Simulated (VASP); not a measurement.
# Tl4HgI6 (P4/mnc) in VASP: single point with PBE

Aim: the single point of Tl4HgI6 with PBE.

All numbers are computed with VASP 6.6.1; they aren't measurements. Logs are shortened: lines on timing, memory, paths and dates and some standing lists are left out, and cuts for length are marked.

## (1) Starting point

The structure is tetragonal, space group P4/mnc (No. 128). Conventional cell: a = 9.641 Å, b = 9.641 Å, c = 9.529 Å, α = 90.00°, β = 90.00°, γ = 90.00°. Tl (site symmetry 2) has 8 I at 3.53 to 3.97 Å as nearest neighbours. Hg (site symmetry 4/m) is surrounded by 2 I at 2.74 Å. Around I (site symmetry 4) lie 1 Hg at 2.74 Å. I (site symmetry m) is surrounded by 1 Hg at 3.40 Å and 4 Tl at 3.53 to 3.69 Å.

## (2) Single point, PBE

File INCAR:

```
SYSTEM = Tl4HgI6
  PREC = Accurate
  ENCUT = 520
  EDIFF = 1E-6
  ISMEAR = 0
  SIGMA = 0.1
  LREAL = Auto
  LASPH = .TRUE.
  NELM = 100
  ALGO = Fast
  ISIF = 2
  LWAVE = .FALSE.
  LCHARG = .FALSE.
  GGA = PE
  NBANDS = 123
```

File KPOINTS:

```
regular mesh
0
G
  2 2 2
  0 0 0
```

File POSCAR:

```
Tl4HgI6
1.0
    9.6406918509      0.0000000000      0.0000000000
    0.0000000000      9.6406918509      0.0000000000
    0.0000000000      0.0000000000      9.5293466453
Tl Hg I
8 2 12
Direct
    0.3471798978      0.8471798978      0.2500000000
    0.1528201022      0.3471798978      0.2500000000
    0.6528201022      0.1528201022      0.2500000000
    0.8471798978      0.6528201022      0.2500000000
    0.6528201022      0.1528201022      0.7500000000
    0.8471798978      0.6528201022      0.7500000000
    0.3471798978      0.8471798978      0.7500000000
    0.1528201022      0.3471798978      0.7500000000
    0.0000000000      0.0000000000      0.0000000000
    0.5000000000      0.5000000000      0.5000000000
    0.0000000000      0.0000000000      0.2873230463
    0.5000000000      0.5000000000      0.2126769537
    0.0000000000      0.0000000000      0.7126769537
    0.5000000000      0.5000000000      0.7873230463
    0.3243040254      0.1380978396      0.0000000000
    0.8619021604      0.3243040254      0.0000000000
    0.6756959746      0.8619021604      0.0000000000
    0.1380978396      0.6756959746      0.0000000000
    0.8243040254      0.3619021604      0.5000000000
    0.3619021604      0.1756959746      0.5000000000
    0.1756959746      0.6380978396      0.5000000000
    0.6380978396      0.8243040254      0.5000000000
```

Potentials or basis: VASP PAW PBE potentials, release 64 (Tl_d, Hg, I).

The run is started by

```
> cat potpaw_PBE.64/Tl_d/POTCAR potpaw_PBE.64/Hg/POTCAR potpaw_PBE.64/I/POTCAR > POTCAR
> mpirun -np 1 vasp_std > vasp.out
```

OUTCAR:

```text
SYSTEM = Tl4HgI6
   PREC = Accurate
   ENCUT = 520
   EDIFF = 1E-6
   ISMEAR = 0
   LREAL = Auto
   LASPH = .TRUE.
   NELM = 100
   ISIF = 2
   GGA = PE

 ion  position               nearest neighbor table
   1  0.347  0.847  0.250-  18 3.53  21 3.53  11 3.67  12 3.67  15 3.69  22 3.69
   2  0.153  0.347  0.250-  15 3.53  20 3.53  11 3.67  12 3.67  16 3.69  21 3.69
   3  0.653  0.153  0.250-  16 3.53  19 3.53  11 3.67  12 3.67  17 3.69  20 3.69
   4  0.847  0.653  0.250-  17 3.53  22 3.53  11 3.67  12 3.67  19 3.69  18 3.69
   5  0.653  0.153  0.750-  16 3.53  19 3.53  13 3.67  14 3.67  17 3.69  20 3.69
   6  0.847  0.653  0.750-  17 3.53  22 3.53  13 3.67  14 3.67  19 3.69  18 3.69
   7  0.347  0.847  0.750-  18 3.53  21 3.53  13 3.67  14 3.67  15 3.69  22 3.69
   8  0.153  0.347  0.750-  15 3.53  20 3.53  13 3.67  14 3.67  16 3.69  21 3.69
   9  0.000  0.000  0.000-  11 2.74  13 2.74  15 3.40  16 3.40  17 3.40  18 3.40
  10  0.500  0.500  0.500-  12 2.74  14 2.74  19 3.40  20 3.40  21 3.40  22 3.40
  11  0.000  0.000  0.287-   9 2.74   2 3.67   3 3.67   4 3.67   1 3.67
  12  0.500  0.500  0.213-  10 2.74   2 3.67   3 3.67   4 3.67   1 3.67
  13  0.000  0.000  0.713-   9 2.74   6 3.67   7 3.67   8 3.67   5 3.67
  14  0.500  0.500  0.787-  10 2.74   6 3.67   7 3.67   8 3.67   5 3.67
  15  0.324  0.138  0.000-   9 3.40   8 3.53   2 3.53   1 3.69   7 3.69
  16  0.862  0.324  0.000-   9 3.40   5 3.53   3 3.53   8 3.69   2 3.69
  17  0.676  0.862  0.000-   9 3.40   6 3.53   4 3.53   3 3.69   5 3.69
  18  0.138  0.676  0.000-   9 3.40   7 3.53   1 3.53   4 3.69   6 3.69
  19  0.824  0.362  0.500-  10 3.40   5 3.53   3 3.53   6 3.69   4 3.69
  20  0.362  0.176  0.500-  10 3.40   8 3.53   2 3.53   3 3.69   5 3.69
  21  0.176  0.638  0.500-  10 3.40   7 3.53   1 3.53   8 3.69   2 3.69
  22  0.638  0.824  0.500-  10 3.40   6 3.53   4 3.53   7 3.69   1 3.69

  LATTYP: Found a simple tetragonal cell.
 ALAT       =     9.6406918509
 C/A-ratio  =     0.9884504964

  Lattice vectors:

 A1 = (   9.6406918509,   0.0000000000,   0.0000000000)
 A2 = (   0.0000000000,   9.6406918509,   0.0000000000)
 A3 = (   0.0000000000,   0.0000000000,   9.5293466453)

Analysis of symmetry for initial positions (statically):
=====================================================================
 Subroutine PRICEL returns:
 Original cell was already a primitive cell.

 Routine SETGRP: Setting up the symmetry group for a
 simple tetragonal supercell.

 Subroutine GETGRP returns: Found 16 space group operations
 (whereof  8 operations were pure point group operations)
 out of a pool of 16 trial point group operations.

The static configuration has the point symmetry C_4h.
 The point group associated with its full space group is D_4h.

Analysis of symmetry for dynamics (positions and initial velocities):
=====================================================================
 Subroutine PRICEL returns:
 Original cell was already a primitive cell.

 Routine SETGRP: Setting up the symmetry group for a
 simple tetragonal supercell.

 Subroutine GETGRP returns: Found 16 space group operations
 (whereof  8 operations were pure point group operations)
 out of a pool of 16 trial point group operations.

The dynamic configuration has the point symmetry C_4h.
 The point group associated with its full space group is D_4h.

 Subroutine INISYM returns: Found 16 space group operations
 (whereof  8 operations are pure point group operations),
 and found     1 'primitive' translations

----------------------------------------------------------------------------------------

                                     Primitive cell

  volume of cell :     885.6855

  direct lattice vectors                    reciprocal lattice vectors
     9.640691851  0.000000000  0.000000000     0.103726995  0.000000000  0.000000000
     0.000000000  9.640691851  0.000000000     0.000000000  0.103726995  0.000000000
     0.000000000  0.000000000  9.529346645     0.000000000  0.000000000  0.104938989

  length of vectors
     9.640691851  9.640691851  9.529346645     0.103726995  0.103726995  0.104938989

  position of ions in fractional coordinates (direct lattice)
     0.347179898  0.847179898  0.250000000
     0.152820102  0.347179898  0.250000000
     0.652820102  0.152820102  0.250000000
     0.847179898  0.652820102  0.250000000
     0.652820102  0.152820102  0.750000000
     0.847179898  0.652820102  0.750000000
[... 14 lines left out ...]
     0.175695975  0.638097840  0.500000000
     0.638097840  0.824304025  0.500000000

  ion indices of the primitive-cell ions
   primitive index   ion index
                 1           1
                 2           2
                 3           3
                 4           4
                 5           5
                 6           6
[... 14 lines left out ...]
                21          21
                22          22

----------------------------------------------------------------------------------------

 KPOINTS: regular mesh

Automatic generation of k-mesh.
 Grid dimensions read from file:
 generate k-points for:    2    2    2

 Generating k-lattice:

  Cartesian coordinates                     Fractional coordinates (reciprocal lattice)
     0.051863498  0.000000000  0.000000000     0.500000000  0.000000000  0.000000000
     0.000000000  0.051863498  0.000000000     0.000000000  0.500000000  0.000000000
     0.000000000  0.000000000  0.052469494     0.000000000  0.000000000  0.500000000

  Length of vectors
     0.051863498  0.051863498  0.052469494

  Shift w.r.t. Gamma in fractional coordinates (k-lattice)
     0.000000000  0.000000000  0.000000000

 Subroutine IBZKPT returns following result:
 ===========================================

 Found      6 irreducible k-points:

 Following reciprocal coordinates:
            Coordinates               Weight
  0.000000  0.000000  0.000000      1.000000
  0.500000  0.000000  0.000000      2.000000
  0.500000  0.500000  0.000000      1.000000
  0.000000  0.000000  0.500000      1.000000
  0.500000  0.000000  0.500000      2.000000
  0.500000  0.500000  0.500000      1.000000
   k-points           NKPTS =      6   k-points in BZ     NKDIM =      6   number of bands    NBANDS=    123
   number of dos      NEDOS =    301   number of ions     NIONS =     22
   total plane-waves  NPLWV = 373248
   dimension x,y,z NGX =    72 NGY =   72 NGZ =   72
   dimension x,y,z NGXF=   144 NGYF=  144 NGZF=  144
   ions per type =               8   2  12
   NGX,Y,Z   is equivalent  to a cutoff of  12.42, 12.42, 12.56 a.u.
   NGXF,Y,Z  is equivalent  to a cutoff of  24.83, 24.83, 25.12 a.u.
 SYSTEM =  Tl4HgI6
   PREC   = accura    normal or accurate (medium, high low for compatibility)
   ISTART =      0    job   : 0-new  1-cont  2-samecut
   ICHARG =      2    charge: 1-file 2-atom 10-const
   ISPIN  =      1    spin polarized calculation?
   LNONCOLLINEAR =      F non collinear calculations
   LSORBIT =      F    spin-orbit coupling
   LASPH  =      T    aspherical Exc in radial PAW
   ENCUT  =  520.0 eV  38.22 Ry    6.18 a.u.  17.93 17.93 17.72*2*pi/ulx,y,z
   NELM   =    100;   NELMIN=  2; NELMDL= -5     # of ELM steps
   EDIFF  = 0.1E-05   stopping-criterion for ELM
   LREAL  =      T    real-space projection
   EDIFFG = 0.1E-04   stopping-criterion for IOM
   NSW    =      0    number of steps for IOM
   IBRION =     -1    ionic relax: 0-MD 1-quasi-New 2-CG
   NFREE  =      0    steps in history (QN), initial steepest desc. (CG)
   ISIF   =      2    stress and relaxation
   ISYM   =      2    0-nonsym 1-usesym 2-fastsym
   POTIM  = 0.5000    time-step for ionic-motion
   TEBEG  =    0.0;   TEEND  =   0.0 temperature during run
   PSTRESS=    0.0 pullay stress
   NELECT =     212.0000    total number of electrons
   NUPDOWN=      -1.0000    fix difference up-down
   EMIN   =  10.00;   EMAX   =-10.00  energy-range for DOS
   EFERMI =   0.00;   METHOD = LEGACY
   ISMEAR =     0;   SIGMA  =   0.10  broadening in eV -4-tet -1-fermi 0-gaus
   EFERMI_NEDOS =   21; number of points for ismear=-14 and -15
   IALGO  =     68    algorithm
   IMIX   =      4    mixing-type and parameters
     AMIX     =   0.40;   BMIX     =  1.00
     AMIX_MAG =   1.60;   BMIX_MAG =  1.00
  volume/ion in A,a.u.               =      40.26       271.68
  Fermi-wavevector in a.u.,A,eV,Ry     =   1.016468  1.920846 14.057631  1.033207
  Thomas-Fermi vector in A             =   2.149813
   LORBIT       =      0    0 simple, 1 ext, 2 COOP (PROOUT), +10 PAW based schemes
   GGA     = PE    functional components
   LHFCALC =     F    Hartree Fock is set to
   AEXX    =    0.0000 exact exchange contribution
   IVDW    =     0    specifies the selected vdW correction
   LEPSILON=     F    determine dielectric tensor
   LRPA    =     F    only Hartree local field effects (RPA)
 non-spin polarized calculation
 RMM-DIIS sequential band-by-band and
 Gauss-broadening in eV      SIGMA  =   0.10
  energy-cutoff  :      520.00
  volume of cell :      885.69
 maximum number of plane-waves:     23928
 NGX is ok and might be reduce to    72
   NGX = 35   NGY = 35   NGZ = 35

 number of electron     212.0000081 magnetization

 Free energy of the ion-electron system (eV)
  ---------------------------------------------------
  ext. energy  EPLUGINS =         0.00000000
  ---------------------------------------------------
  free energy    TOTEN  =       -48.69311206 eV

  energy without entropy =      -48.69311206  energy(sigma->0) =      -48.69311206

 E-fermi :   2.7125     XC(G=0):  -8.3112

 val. band max:        2.2429076692   @ k =   0.0000   0.0000   0.0000
 cond. band min:       3.4705107540   @ k =   0.0000   0.0000   0.0000
 fundamental gap:      1.2276030847
 Fermi energy:         2.7125116373

 k-point     1 :       0.0000    0.0000    0.0000
  band No.  band energies     occupation
      1      -9.8824      2.00000
      2      -9.8216      2.00000
      3      -9.5312      2.00000
      4      -9.5078      2.00000
      5      -8.9546      2.00000
      6      -8.8831      2.00000
[... 110 lines left out ...]
    117       6.1867      0.00000
    118       6.4487      0.00000
[... 603 lines left out ...]
    117       6.1553      0.00000
    118       6.1554      0.00000
 [bands above 118 left out]

------------------------ aborting loop because EDIFF is reached ----------------------------------------

  FORCE on cell =-STRESS in cart. coord.  units (eV):
  Direction    XX          YY          ZZ          XY          YZ          ZX
  --------------------------------------------------------------------------------------
  -------------------------------------------------------------------------------------
  Total       -0.2645827     -0.2645827      0.0865128      0.0000000      0.0000000      0.0000000
  in kB       -0.4786219     -0.4786219      0.1564990      0.0000000      0.0000000      0.0000000
  external PRESSURE =      -0.2669149 kB  Pullay stress =       0.0000000 kB

 VOLUME and BASIS-vectors are now :
 -----------------------------------------------------------------------------
  energy-cutoff  :      520.00
  volume of cell :      885.69
      direct lattice vectors                 reciprocal lattice vectors
     9.640691851  0.000000000  0.000000000     0.103726995  0.000000000  0.000000000
     0.000000000  9.640691851  0.000000000     0.000000000  0.103726995  0.000000000
     0.000000000  0.000000000  9.529346645     0.000000000  0.000000000  0.104938989

 POSITION                                       TOTAL-FORCE (eV/Angst)
 -----------------------------------------------------------------------------------
      3.34705      8.16740      2.38234        -0.003195     -0.003195      0.000000
      1.47329      3.34705      2.38234         0.003195     -0.003195      0.000000
      6.29364      1.47329      2.38234         0.003195      0.003195      0.000000
      8.16740      6.29364      2.38234        -0.003195      0.003195      0.000000
      6.29364      1.47329      7.14701         0.003195      0.003195      0.000000
      8.16740      6.29364      7.14701        -0.003195      0.003195      0.000000
[... 14 lines left out ...]
      1.69383      6.15170      4.76467         0.005116      0.001728      0.000000
      6.15170      7.94686      4.76467         0.001728     -0.005116      0.000000
 -----------------------------------------------------------------------------------
    total drift:                                0.000000      0.000000      0.000000

  FREE ENERGIE OF THE ION-ELECTRON SYSTEM (eV)
  ---------------------------------------------------
  free  energy   TOTEN  =       -48.6931120649 eV

  energy  without entropy=      -48.6931120649  energy(sigma->0) =      -48.69311206
```

Run time: 7.7 min. Hardware: 1 thread of Intel Xeon 6975P-C (Granite Rapids), shared host; peak memory 0.96 GiB.

What came out:

```
Free energy            : -48.6931 eV
Pressure               : 0.0 GPa
Largest force          : 0.045 eV/Å
Band gap on the k mesh : 1.23 eV, direct
```

Forces on the atoms (eV/Å):
```
Tl  -0.003 -0.003  0.000
Tl   0.003 -0.003  0.000
Tl   0.003  0.003  0.000
Tl  -0.003  0.003  0.000
Tl   0.003  0.003  0.000
Tl  -0.003  0.003  0.000
Tl  -0.003 -0.003  0.000
Tl   0.003 -0.003  0.000
Hg   0.000  0.000  0.000
Hg   0.000  0.000  0.000
I    0.000  0.000  0.045
I    0.000  0.000 -0.045
I    0.000  0.000 -0.045
I    0.000  0.000  0.045
I   -0.005  0.002  0.000
I   -0.002 -0.005  0.000
I    0.005 -0.002  0.000
I    0.002  0.005  0.000
I   -0.005 -0.002  0.000
I   -0.002  0.005  0.000
I    0.005  0.002  0.000
I    0.002 -0.005  0.000
```

Levels at points of the mesh, in eV from the valence-band top:
```tsv
k point	band 104	band 105	band 106	band 107	band 108	band 109
(0.00, 0.00, 0.00)	-0.29	-0.19	0.00	1.23	1.60	2.35
(0.50, 0.00, 0.00)	-0.46	-0.27	-0.27	1.51	1.51	3.08
(0.50, 0.50, 0.00)	-0.46	-0.38	-0.38	1.62	1.62	2.94
(0.00, 0.00, 0.50)	-0.48	-0.48	-0.48	2.26	2.26	3.40
(0.50, 0.00, 0.50)	-0.18	-0.18	-0.18	2.35	2.35	3.24
(0.50, 0.50, 0.50)	-0.38	-0.27	-0.27	2.31	2.31	3.01
```

Caveat: spin-orbit coupling is left out, which as a rule narrows the gap of such compounds by several tenths of an eV. As with any semilocal functional, this PBE gap is likely too small.
